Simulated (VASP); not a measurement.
# Lattice of ZrRe2 across functionals and dispersion corrections

Which functional gives the lattice of ZrRe2 as experiment finds it, and is a dearer one worth its cost? The levels: LDA, PBEsol, r2SCAN, r2SCAN + rVV10, PBEsol + D3(BJ) and BLYP + D3(BJ). The start is a cell from a database of measured crystal structures.

Main program and level: VASP 6.6.1; LDA; plane waves and PAW (Zr_sv, Re), in the first sound run; inputs show where later runs differ.

**What experiment says.**

For ZrRe2, hexagonal C14 Laves (MgZn2-type) (arc-melted polycrystal, not annealed, 300 K), “Weakly Coupled Type-II Superconductivity in a Laves compound ZrRe2” (2024, arxiv:2407.10268) gives, by powder XRD, Rietveld refinement: lattice constant a 5.2682 ± 0.0005 Å; lattice constant c 8.6304 ± 0.0005 Å.

## Step 1: The starting structure

Before any relaxation, the start is as follows. It takes space group P6_3/mmc (No. 194, hexagonal). The conventional cell has a = 5.261 Å, b = 5.261 Å, c = 8.593 Å, α = 90.00°, β = 90.00°, γ = 120.00°. Nearest to Zr lie 12 Re at 3.05 to 3.11 Å and 4 Zr at 3.20 to 3.30 Å. Re has 6 Re at 2.63 to 2.64 Å and 6 Zr at 3.05 to 3.11 Å nearest. Nearest to Re lie 6 Re at 2.63 Å and 6 Zr at 3.08 Å. Farther neighbours are not listed.

As a file:

```
Zr Re
1.0
     5.26100    0.00000    0.00000
    -2.63050    4.55616    0.00000
     0.00000    0.00000    8.59300
Zr Re
4 8
Direct
  0.33333 0.66667 0.05800
  0.66667 0.33333 0.55800
  0.33333 0.66667 0.44200
  0.66667 0.33333 0.94200
  0.83300 0.66600 0.25000
  0.16700 0.83300 0.75000
  0.33400 0.16700 0.25000
  0.16700 0.33400 0.75000
  0.83300 0.16700 0.25000
  0.66600 0.83300 0.75000
  0.00000 0.00000 0.00000
  0.00000 0.00000 0.50000
```

## Step 2: Relaxation with LDA

The start need not lie at this functional's minimum. ISIF = 3 frees volume, shape and positions, and EDIFFG sets the threshold on forces and stress at which the search stops. LDA, the lowest rung, knows the local density alone.

INCAR reads:

```
SYSTEM = ZrRe2
PREC = Accurate
ENCUT = 520
EDIFF = 1E-06
NELM = 100
ISMEAR = -1
SIGMA = 0.05
LREAL = .FALSE.
ALGO = Normal
GGA = CA
NBANDS = 64
LASPH = .TRUE.
LORBIT = 11
LWAVE = .FALSE.
LCHARG = .FALSE.
KPAR = 8
IBRION = 2
NSW = 60
ISIF = 3
EDIFFG = -0.01
```

POSCAR reads:

```
ZrRe2
1.0
    5.2610000000      0.0000000000      0.0000000000
   -2.6305000000      4.5561596493      0.0000000000
    0.0000000000      0.0000000000      8.5930000000
Zr Re
4 8
Direct
    0.3333333333      0.6666666667      0.0580000000
    0.6666666667      0.3333333333      0.5580000000
    0.3333333333      0.6666666667      0.4420000000
    0.6666666667      0.3333333333      0.9420000000
    0.8330000000      0.6660000000      0.2500000000
    0.1670000000      0.8330000000      0.7500000000
    0.3340000000      0.1670000000      0.2500000000
    0.1670000000      0.3340000000      0.7500000000
    0.8330000000      0.1670000000      0.2500000000
    0.6660000000      0.8330000000      0.7500000000
    0.0000000000      0.0000000000      0.0000000000
    0.0000000000      0.0000000000      0.5000000000
```

KPOINTS reads:

```
Automatic mesh
0
Gamma
5 5 3
0 0 0
```

The projector-augmented-wave data sets are Zr_sv and Re (PBE family, release 64).

Started as:

```
> mpirun -np 8 vasp_std
```

The program printed:

```text
[banner, memory and clock lines left out]
running    8 mpi-ranks, on    1 nodes
 distrk:  each k-point on    1 cores,    8 groups
 distr:  one band on    1 cores,    1 groups

 POSCAR found type information on POSCAR ZrRe
 POSCAR found :  2 types and      12 ions
|                                                                             |
|           W    W    AA    RRRRR   N    N  II  N    N   GGGG   !!!           |
|           W    W   A  A   R    R  NN   N  II  NN   N  G    G  !!!           |
|           W    W  A    A  R    R  N N  N  II  N N  N  G       !!!           |
|           W WW W  AAAAAA  RRRRR   N  N N  II  N  N N  G  GGG   !            |
|           WW  WW  A    A  R   R   N   NN  II  N   NN  G    G                |
|           W    W  A    A  R    R  N    N  II  N    N   GGGG   !!!           |
|                                                                             |
|     For optimal performance we recommend to set                             |
|       NCORE = 2 up to number-of-cores-per-socket                            |
|     NCORE specifies how many cores store one orbital (NPAR=cpu/NCORE).      |
|     This setting can greatly improve the performance of VASP for DFT.       |
|     The default, NCORE=1 might be grossly inefficient on modern             |
|     multi-core architectures or massively parallel machines. Do your        |
|     Unfortunately you need to use the default for GW and RPA                |
|     calculations (for HF NCORE is supported but not extensively tested      |
|     yet).                                                                   |
|                                                                             |

|                                                                             |
|               ----> ADVICE to this user running VASP <----                  |
|                                                                             |
|     You enforced a specific xc type in the INCAR file but a different       |
|     [... a line on the potential file left out ...]
|     I HOPE YOU KNOW WHAT YOU ARE DOING!                                     |
|                                                                             |

 LDA part: xc-table for (Slater(with rela. corr.)+CA(PZ))
 , standard interpolation
 POSCAR, INCAR and KPOINTS ok, starting setup
 FFT: planning ... GRIDC
 FFT: planning ... GRID_SOFT
 FFT: planning ... GRID
 WAVECAR not read
 entering main loop
       N       E                     dE             d eps       ncg     rms          rms(c)
DAV:   1     0.202418179022E+04    0.20242E+04   -0.37671E+04  2024   0.193E+03
DAV:   2     0.196716576292E+03   -0.18275E+04   -0.17470E+04  2320   0.163E+03
DAV:   3    -0.917096328497E+02   -0.28843E+03   -0.26867E+03  2536   0.805E+02
DAV:   4    -0.145602097324E+03   -0.53892E+02   -0.51053E+02  2416   0.291E+02
DAV:   5    -0.155999773285E+03   -0.10398E+02   -0.10030E+02  2280   0.131E+02    0.108E+02
DAV:   6    -0.152112752898E+03    0.38870E+01   -0.42800E+01  2416   0.579E+01    0.445E+01
DAV:   7    -0.151257966927E+03    0.85479E+00   -0.13940E+01  2464   0.407E+01    0.355E+00
DAV:   8    -0.151565124001E+03   -0.30716E+00   -0.39260E+00  2560   0.173E+01    0.362E+00
DAV:   9    -0.151619128489E+03   -0.54004E-01   -0.11262E+00  2464   0.111E+01    0.274E+00
DAV:  10    -0.151620364716E+03   -0.12362E-02   -0.33748E-01  2240   0.514E+00    0.142E+00
DAV:  11    -0.151623568616E+03   -0.32039E-02   -0.85349E-02  2272   0.263E+00    0.404E-01
DAV:  12    -0.151625640363E+03   -0.20717E-02   -0.23854E-02  2544   0.131E+00    0.176E-01
DAV:  13    -0.151626311726E+03   -0.67136E-03   -0.71504E-03  2536   0.501E-01    0.102E-01
DAV:  14    -0.151626513046E+03   -0.20132E-03   -0.22383E-03  2368   0.365E-01    0.738E-02
DAV:  15    -0.151626579614E+03   -0.66568E-04   -0.69821E-04  1896   0.150E-01    0.656E-02
DAV:  16    -0.151626595718E+03   -0.16104E-04   -0.21876E-04  1640   0.117E-01    0.211E-02
DAV:  17    -0.151626601355E+03   -0.56368E-05   -0.71746E-05  2040   0.477E-02    0.176E-02
DAV:  18    -0.151626601920E+03   -0.56508E-06   -0.20200E-05  1376   0.383E-02    0.107E-02
DAV:  19    -0.151626602484E+03   -0.56370E-06   -0.67836E-06  1336   0.242E-02
   1 F= -.15162660E+03 E0= -.15157614E+03  d E =-.151627E+03
 curvature:   0.00 expect dE= 0.000E+00 dE for cont linesearch  0.000E+00
 trial: gam= 0.00000 g(F)=  0.521E+00 g(S)=  0.417E+00 ort = 0.000E+00 (trialstep = 0.100E+01)
 search vector abs. value=  0.938E+00
 bond charge predicted
       N       E                     dE             d eps       ncg     rms          rms(c)
DAV:   1    -0.152497428074E+03   -0.87083E+00   -0.22931E+02  1928   0.248E+02    0.349E+01
DAV:   2    -0.151767454302E+03    0.72997E+00   -0.14205E+01  2416   0.424E+01    0.886E+00
DAV:   3    -0.151240334724E+03    0.52712E+00   -0.16484E+00  2400   0.121E+01    0.376E+00
DAV:   4    -0.151241274143E+03   -0.93942E-03   -0.74129E-01  2480   0.797E+00    0.259E+00
DAV:   5    -0.151245994179E+03   -0.47200E-02   -0.19303E-01  2480   0.533E+00    0.175E+00
DAV:   6    -0.151255498469E+03   -0.95043E-02   -0.37542E-02  2552   0.170E+00    0.873E-01
DAV:   7    -0.151263603526E+03   -0.81051E-02   -0.22456E-02  2488   0.142E+00    0.406E-01
DAV:   8    -0.151264696244E+03   -0.10927E-02   -0.85809E-03  2456   0.883E-01    0.104E-01
DAV:   9    -0.151264882045E+03   -0.18580E-03   -0.17918E-03  2560   0.374E-01    0.112E-01
DAV:  10    -0.151264899159E+03   -0.17114E-04   -0.25984E-04  2552   0.117E-01    0.686E-02
DAV:  11    -0.151264905697E+03   -0.65385E-05   -0.67285E-05  2008   0.949E-02    0.408E-02
DAV:  12    -0.151264904355E+03    0.13418E-05   -0.19953E-05  1640   0.369E-02    0.192E-02
DAV:  13    -0.151264904273E+03    0.82151E-07   -0.52898E-06  1280   0.301E-02
   2 F= -.15126490E+03 E0= -.15121874E+03  d E =0.361698E+00
[... from here on, the cycles between the ionic steps are left out ...]
   3 F= -.15181307E+03 E0= -.15176620E+03  d E =-.186465E+00
   4 F= -.15177770E+03 E0= -.15172927E+03  d E =0.353644E-01
   5 F= -.15185787E+03 E0= -.15181106E+03  d E =-.448052E-01
   6 F= -.15186520E+03 E0= -.15181868E+03  d E =-.732308E-02
   7 F= -.15187088E+03 E0= -.15182571E+03  d E =-.130038E-01
   8 F= -.15187351E+03 E0= -.15182904E+03  d E =-.263608E-02
   9 F= -.15187353E+03 E0= -.15182914E+03  d E =-.265758E-02
  10 F= -.15187378E+03 E0= -.15182936E+03  d E =-.242505E-03
  11 F= -.15187385E+03 E0= -.15182941E+03  d E =-.312758E-03
  12 F= -.15187377E+03 E0= -.15182929E+03  d E =-.237521E-03
 curvature:   1.40 expect dE= 0.577E-03 dE for cont linesearch  0.499E-03
 ZBRENT: bracketing found
 ZBRENT: interpolating
 opt :   0.5396  next Energy=  -151.873856 (dE=-0.322E-03)
 bond charge predicted
       N       E                     dE             d eps       ncg     rms          rms(c)
DAV:   1    -0.151873820765E+03   -0.49079E-04   -0.15435E-02  1920   0.808E-01    0.698E-02
DAV:   2    -0.151873855013E+03   -0.34247E-04   -0.73761E-04  2000   0.361E-01    0.712E-02
DAV:   3    -0.151873861337E+03   -0.63243E-05   -0.13094E-04  2048   0.857E-02    0.313E-02
DAV:   4    -0.151873856034E+03    0.53031E-05   -0.14073E-05  1472   0.328E-02    0.290E-02
DAV:   5    -0.151873855428E+03    0.60548E-06   -0.10754E-05  1288   0.324E-02    0.103E-02
DAV:   6    -0.151873855425E+03    0.32906E-08   -0.94274E-07   832   0.223E-02
  13 F= -.15187386E+03 E0= -.15182941E+03  d E =-.321225E-03
 curvature:  -0.03 expect dE=-0.624E-06 dE for cont linesearch -0.989E-11
 trial: gam= 0.01983 g(F)=  0.784E-05 g(S)=  0.157E-04 ort = 0.661E-06 (trialstep = 0.324E+00)
 search vector abs. value=  0.240E-04
 reached required accuracy - stopping structural energy minimisation
```

Wall time 7.8 min (8 MPI ranks of AMD EPYC 7R43, shared host); peak memory 2.7 GiB; 62 min of CPU time.

Lines that name or quote the potential files are left out of all logs, and their timing lines are given in words.

From OUTCAR (step 2):

```text
ion  position               nearest neighbor table
   1  0.333  0.667  0.058-   6 3.05   8 3.05  10 3.05  11 3.08  11 3.08  11 3.08   7 3.11   5 3.11
                             9 3.11   9 3.11   7 3.11   5 3.11   4 3.20   4 3.20   4 3.20   3 3.30
   2  0.667  0.333  0.558-   9 3.05   5 3.05   7 3.05  12 3.08  12 3.08  12 3.08  10 3.11   8 3.11
                             6 3.11   6 3.11  10 3.11   8 3.11   3 3.20   3 3.20   3 3.20   4 3.30
   3  0.333  0.667  0.442-   6 3.05   8 3.05  10 3.05  12 3.08  12 3.08  12 3.08   7 3.11   5 3.11
                             9 3.11   9 3.11   7 3.11   5 3.11   2 3.20   2 3.20   2 3.20   1 3.30
   4  0.667  0.333  0.942-   9 3.05   5 3.05   7 3.05  11 3.08  11 3.08  11 3.08  10 3.11   8 3.11
                             6 3.11   6 3.11  10 3.11   8 3.11   1 3.20   1 3.20   1 3.20   2 3.30
   5  0.833  0.666  0.250-   7 2.63   9 2.63  11 2.63  12 2.63   7 2.64   9 2.64   2 3.05   4 3.05
                             3 3.11   1 3.11   3 3.11   1 3.11
   6  0.167  0.833  0.750-   8 2.63  10 2.63  11 2.63  12 2.63   8 2.64  10 2.64   3 3.05   1 3.05
                             2 3.11   4 3.11   4 3.11   2 3.11
   7  0.334  0.167  0.250-   5 2.63   9 2.63  11 2.63  12 2.63   5 2.64   9 2.64   2 3.05   4 3.05
                             1 3.11   3 3.11   3 3.11   1 3.11
   8  0.167  0.334  0.750-   6 2.63  10 2.63  11 2.63  12 2.63   6 2.64  10 2.64   1 3.05   3 3.05
                             4 3.11   2 3.11   2 3.11   4 3.11
   9  0.833  0.167  0.250-   5 2.63   7 2.63  11 2.63  12 2.63   5 2.64   7 2.64   4 3.05   2 3.05
                             3 3.11   1 3.11   1 3.11   3 3.11
  10  0.666  0.833  0.750-   8 2.63   6 2.63  11 2.63  12 2.63   8 2.64   6 2.64   1 3.05   3 3.05
                             2 3.11   4 3.11   2 3.11   4 3.11
  11  0.000  0.000  0.000-   5 2.63   8 2.63   7 2.63   6 2.63   9 2.63  10 2.63   1 3.08   4 3.08
                             1 3.08   4 3.08   4 3.08   1 3.08
  12  0.000  0.000  0.500-   5 2.63   8 2.63   7 2.63   6 2.63   9 2.63  10 2.63   2 3.08   3 3.08
                             3 3.08   2 3.08   2 3.08   3 3.08

  LATTYP: Found a hexagonal cell.
 ALAT       =     5.2610000000
 C/A-ratio  =     1.6333396693

 Subroutine GETGRP returns: Found 24 space group operations
 (whereof 12 operations were pure point group operations)

The static configuration has the point symmetry D_3d.
 The point group associated with its full space group is D_6h.

 Found     10 irreducible k-points:

   k-points           NKPTS =     10   k-points in BZ     NKDIM =     10   number of bands    NBANDS=     64

   dimension x,y,z NGX =    40 NGY =   40 NGZ =   64
   dimension x,y,z NGXF=    80 NGYF=   80 NGZF=  128

   ENCUT  =  520.0 eV  38.22 Ry    6.18 a.u.   9.78  9.78 15.98*2*pi/ulx,y,z

   NELECT =     104.0000    total number of electrons

 k-points in reciprocal lattice and weights: Automatic mesh
   0.00000000  0.00000000  0.00000000       0.013
   0.20000000 -0.00000000  0.00000000       0.080
   0.40000000 -0.00000000  0.00000000       0.080
   0.20000000  0.20000000  0.00000000       0.080
   0.40000000  0.20000000  0.00000000       0.080
   0.00000000  0.00000000  0.33333333       0.027
   0.20000000 -0.00000000  0.33333333       0.160
   0.40000000 -0.00000000  0.33333333       0.160
   0.20000000  0.20000000  0.33333333       0.160
   0.40000000  0.20000000  0.33333333       0.160

 average (electrostatic) potential at core
       1 -74.3939       2 -74.3939       3 -74.3939       4 -74.3939       5 -38.0970
       6 -38.0970       7 -38.0970       8 -38.0970       9 -38.0970      10 -38.0970
      11 -38.0154      12 -38.0154

 E-fermi :   8.6807

 k-point     1 :       0.0000    0.0000    0.0000
  band No.  band energies     occupation
    ...
     46       8.1503      1.99995
     47       8.5932      1.70404
     48       8.7094      0.72039
     49       8.7267      0.56990
     50       8.7267      0.56990
     51       8.9065      0.02163
     52       8.9065      0.02163
     53       8.9160      0.01790
     54       9.2625      0.00002
     55       9.2625      0.00002
    ...

 k-point     2 :       0.2000   -0.0000    0.0000
  band No.  band energies     occupation
    ...
     47       7.7730      2.00000
     48       8.1042      1.99998
     49       8.4548      1.97841
     50       8.5730      1.79195
     51       8.6016      1.65865
     52       8.8716      0.04296
     53       8.9947      0.00374
     54       9.0405      0.00150
     55       9.0885      0.00057
     56       9.2563      0.00002
    ...

 k-point     3 :       0.4000   -0.0000    0.0000
  band No.  band energies     occupation
    ...
     47       7.0149      2.00000
     48       7.0812      2.00000
     49       7.1594      2.00000
     50       7.5381      2.00000
     51       8.4909      1.95601
     52       8.9588      0.00765
     53       8.9967      0.00359
     54       9.2845      0.00001
     55       9.4063      0.00000
     56       9.4265      0.00000
    ...

  Total       -0.0018146     -0.0018146      0.0624479      0.0000000      0.0000000      0.0000000
  in kB       -0.0143694     -0.0143694      0.4945047      0.0000000      0.0000000      0.0000000
  external PRESSURE =       0.1552553 kB  Pullay stress =       0.0000000 kB

  energy-cutoff  :      520.00
  volume of cell :      202.33
      direct lattice vectors                 reciprocal lattice vectors
     5.223765550 -0.000000000 -0.000000000     0.191432787  0.110523771  0.000000000
    -2.611882775  4.523913670 -0.000000000     0.000000000  0.221047543  0.000000000
    -0.000000000 -0.000000000  8.561700448     0.000000000  0.000000000  0.116799228

 POSITION                                       TOTAL-FORCE (eV/Angst)
 -----------------------------------------------------------------------------------
     -0.00000      3.01594      0.53818         0.000000      0.000000      0.004726
      2.61188      1.50797      4.81903         0.000000      0.000000      0.004726
     -0.00000      3.01594      3.74267         0.000000      0.000000     -0.004726
      2.61188      1.50797      8.02352         0.000000      0.000000     -0.004726
      2.61188      2.97261      2.14043         0.000000      0.003491     -0.000000
     -1.26841      3.74826      6.42128        -0.003023      0.001746     -0.000000
      1.34347      0.77565      2.14043        -0.003023     -0.001746     -0.000000
     -0.00000      1.55131      6.42128         0.000000     -0.003491     -0.000000
      3.88029      0.77565      2.14043         0.003023     -0.001746     -0.000000
      1.26841      3.74826      6.42128         0.003023      0.001746     -0.000000
     -0.00000      0.00000      0.00000         0.000000      0.000000     -0.000000
     -0.00000     -0.00000      4.28085         0.000000      0.000000     -0.000000
 -----------------------------------------------------------------------------------
    total drift:                               -0.000000     -0.000000      0.000000

  FREE ENERGIE OF THE ION-ELECTRON SYSTEM (eV)
  ---------------------------------------------------
  free  energy   TOTEN  =      -151.8738554250 eV

  energy  without entropy=     -151.7849572502  energy(sigma->0) =     -151.82940634

 reached required accuracy - stopping structural energy minimisation

 total charge
# of ion       s       p       d       tot
------------------------------------------
    1        2.202   6.009   1.582   9.793
    2        2.202   6.009   1.582   9.793
    3        2.202   6.009   1.582   9.793
    4        2.202   6.009   1.582   9.793
    5        0.679   0.651   4.991   6.320
    6        0.679   0.651   4.991   6.320
    7        0.679   0.651   4.991   6.320
    8        0.679   0.651   4.991   6.320
    9        0.679   0.651   4.991   6.320
   10        0.679   0.651   4.991   6.320
   11        0.655   0.660   4.960   6.275
   12        0.655   0.660   4.960   6.275
--------------------------------------------------
tot         14.190  29.261  46.192  89.643

[... 3 further parts left out ...]
```

CONTCAR:

```
ZrRe2
   1.00000000000000
     5.2237655502026401   -0.0000000000000000   -0.0000000000000000
    -2.6118827751013201    4.5239136698797644   -0.0000000000000000
    -0.0000000000000000   -0.0000000000000000    8.5617004475257747
  Zr              Re
     4     8
Direct
     0.3333333332999970    0.6666666667000030    0.0628592436205686
     0.6666666667000030    0.3333333332999970    0.5628592436205686
     0.3333333332999970    0.6666666667000030    0.4371407563794314
     0.6666666667000030    0.3333333332999970    0.9371407563794314
     0.8285436413660202    0.6570872827320404    0.2500000000000000
     0.1714563586339791    0.8285436413660202    0.7500000000000000
     0.3429127172679590    0.1714563586339798    0.2500000000000000
     0.1714563586339798    0.3429127172679596    0.7500000000000000
     0.8285436413660209    0.1714563586339798    0.2500000000000000
     0.6570872827320412    0.8285436413660202    0.7500000000000000
     0.0000000000000000    0.0000000000000000    0.0000000000000000
     0.0000000000000000    0.0000000000000000    0.5000000000000000
```

The k-mesh is coarse for a metal. The PAW data sets were made with PBE, though LDA sets exist; this is a small mismatch. The data set Re keeps the semicore shell frozen, which is cheaper and a little less accurate. The run keeps the 24 symmetry operations of its start, so it cannot find a distortion of lower symmetry.

(Continued in part 2 of 4.)

[Lines on the potential files, build, host, timing and source positions are cut from VASP's logs without a mark.]

[Logs are printed without paths, hosts, clocks, repeated set-up lines and the standing remarks that a program may print on its own settings, such as how far it seeks lower states.]

[Hosts, paths, dates, database ids (printed as entryN), source tags and the programs' standing remarks are cut or masked in the printed files.]

[A measured line is paired with the nearest computed mode of its activity, which favours agreement.]

[In band tables of VASP the shares of atoms and orbitals are scaled to a sum of 1 inside the atoms' spheres.]
